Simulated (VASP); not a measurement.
A run of VASP 6.6.1 is set up as follows.

The input POSCAR:

```
ZnSn3
1.0
    0.0000000000      3.7006940000      3.7006940000
    3.7006940000      0.0000000000      3.7006940000
    3.7006940000      3.7006940000      0.0000000000
Zn Sn
1 3
Direct
    0.0000000000      0.0000000000      0.0000000000
    0.2500000000      0.2500000000      0.2500000000
    0.7500000000      0.7500000000      0.7500000000
    0.5000000000      0.5000000000      0.5000000000
```

Contents of INCAR.step1:

```
PREC = Accurate
ENCUT = 520
ISMEAR = 1
SIGMA = 0.3
LREAL = F
LASPH = T
NELM = 60
NBANDS = 35
GGA = PE
ALGO = Normal
EDIFF = 1E-4
LWAVE = T
LCHARG = F
```

File INCAR.step2:

```
PREC = Accurate
ENCUT = 520
EDIFF = 1E-6
ISMEAR = 1
SIGMA = 0.3
LREAL = F
LASPH = T
NELM = 60
ALGO = Normal
ISIF = 2
LWAVE = F
LCHARG = T
METAGGA = R2SCAN
LMIXTAU = T
IVDW = 13
VDW_S6 = 1.0
VDW_S8 = 0.6018749
VDW_A1 = 0.51559235
VDW_A2 = 5.77342911
LELF = T
LVHAR = T
NBANDS = 35
ISTART = 1
```

KPOINTS

```
regular mesh
0
Gamma
  4 4 4
```

Potentials or basis: VASP PAW PBE potentials, release 64 (Zn, Sn_d).

Run with:

```console
$ cat potpaw_PBE.64/Zn/POTCAR potpaw_PBE.64/Sn_d/POTCAR > POTCAR
$ cp INCAR.step1 INCAR
$ mpirun -np 1 vasp_std > vasp.out
$ cp INCAR.step2 INCAR
$ mpirun -np 1 vasp_std > vasp.out
```

Problem. Estimate the dispersion energy per atom.

Solution. -0.128 eV.

Problem. What does it give for the pressure?

Solution. -1.6 GPa.

Caveat: the k points lie up to 0.37 Å⁻¹ apart; the PAW data sets were made with another functional, which shifts forces and pressure a little; pairwise dispersion overbinds metals, which lowers pressure and volume.

Timing: the r2SCAN+D4 single point behind this (4 atoms in its input) needed 4.9 min of wall time on one MPI rank of AMD EPYC 7R13. The host was shared with other jobs.
